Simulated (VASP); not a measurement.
Input of a VASP 6.6.1 run:

Contents of INCAR:

```
SYSTEM = NiW7S16
ALGO = Normal ; EDIFF = 1E-5
EDIFFG = -0.03 ; ENCUT = 350
GGA = PS ; IBRION = 2
ISIF = 2 ; ISMEAR = 0
ISPIN = 2 ; ISYM = 0
KPAR = 4 ; LASPH = .TRUE.
LCHARG = .FALSE. ; LDAU = .TRUE.
LDAUJ = 0 0 0 ; LDAUL = 2 -1 -1
LDAUPRINT = 1 ; LDAUTYPE = 2
LDAUU = 5 0 0 ; LMAXMIX = 4
LORBIT = 11 ; LREAL = Auto
LWAVE = .FALSE. ; MAGMOM = 4 0 0 0 0 0 0 0 0 0 0 0 0 0 0 0 0 0 0 0 0 0 0 0
NELM = 120 ; NSW = 60
NUPDOWN = 4 ; PREC = Accurate
SIGMA = 0.03
```

The input KPOINTS:

```
k-points
0
G
  3 3 2
  0 0 0
```

POSCAR

```
NiW7S16
1.0
    6.3064000000      0.0000000000      0.0000000000
   -3.1532000000      5.4615026064      0.0000000000
    0.0000000000      0.0000000000     12.3230000000
Ni W S
1 7 16
Direct
    0.1741700000      0.3394660000      0.2501290000
    0.1660420000      0.8369630000      0.2478290000
    0.6687480000      0.3245940000      0.2507190000
    0.6639930000      0.8383010000      0.2492630000
    0.3429080000      0.1726730000      0.7493450000
    0.3296130000      0.6632780000      0.7473910000
    0.8327850000      0.1692110000      0.7500780000
    0.8234900000      0.6560310000      0.7507120000
    0.1701730000      0.3387730000      0.6243420000
    0.1713720000      0.8308990000      0.6216590000
    0.6564450000      0.3266510000      0.6215030000
    0.6655260000      0.8391850000      0.6201220000
    0.3357980000      0.1685910000      0.1260830000
    0.3442650000      0.6680620000      0.1214560000
    0.8291910000      0.1651010000      0.1242550000
    0.8425810000      0.6745210000      0.1181690000
    0.1664800000      0.3348340000      0.8749440000
    0.1553200000      0.8303200000      0.8794760000
    0.6598710000      0.3366280000      0.8777560000
    0.6686750000      0.8289550000      0.8779920000
    0.3298300000      0.1623870000      0.3793690000
    0.3319590000      0.6688190000      0.3757670000
    0.8357330000      0.1690500000      0.3746090000
    0.8323380000      0.6687840000      0.3777030000
```

Potentials or basis: VASP PAW PBE potentials, release 64 (Ni, W_sv, S).

Run with:

```console
$ cat potpaw_PBE.64/Ni/POTCAR potpaw_PBE.64/W_sv/POTCAR potpaw_PBE.64/S/POTCAR > POTCAR
$ mpirun -np 4 vasp_std > vasp.out
```

Task: Estimate the energy gained by relaxing.

Result: 21.7 meV/atom.

Eigenvalues of the final occupation matrices:
```tsv
site	spin	trace	eigenvalues
site 1 d	1	4.90	0.95 0.97 0.97 1.01 1.01
site 1 d	2	3.58	0.48 0.49 0.84 0.86 0.91
```

Caveat: the k mesh is coarse (spacing up to 0.38 Å⁻¹), so the values aren't converged; the total moment is fixed, so each spin has its own Fermi level. The state reached can hang on the start; a lower one may exist.

Cost: the PBEsol+U relaxation behind this (24 atoms in its input) took 34 min on 4 MPI ranks of Intel Xeon Platinum 8488C (Sapphire Rapids). The host was shared, so the time is rough.
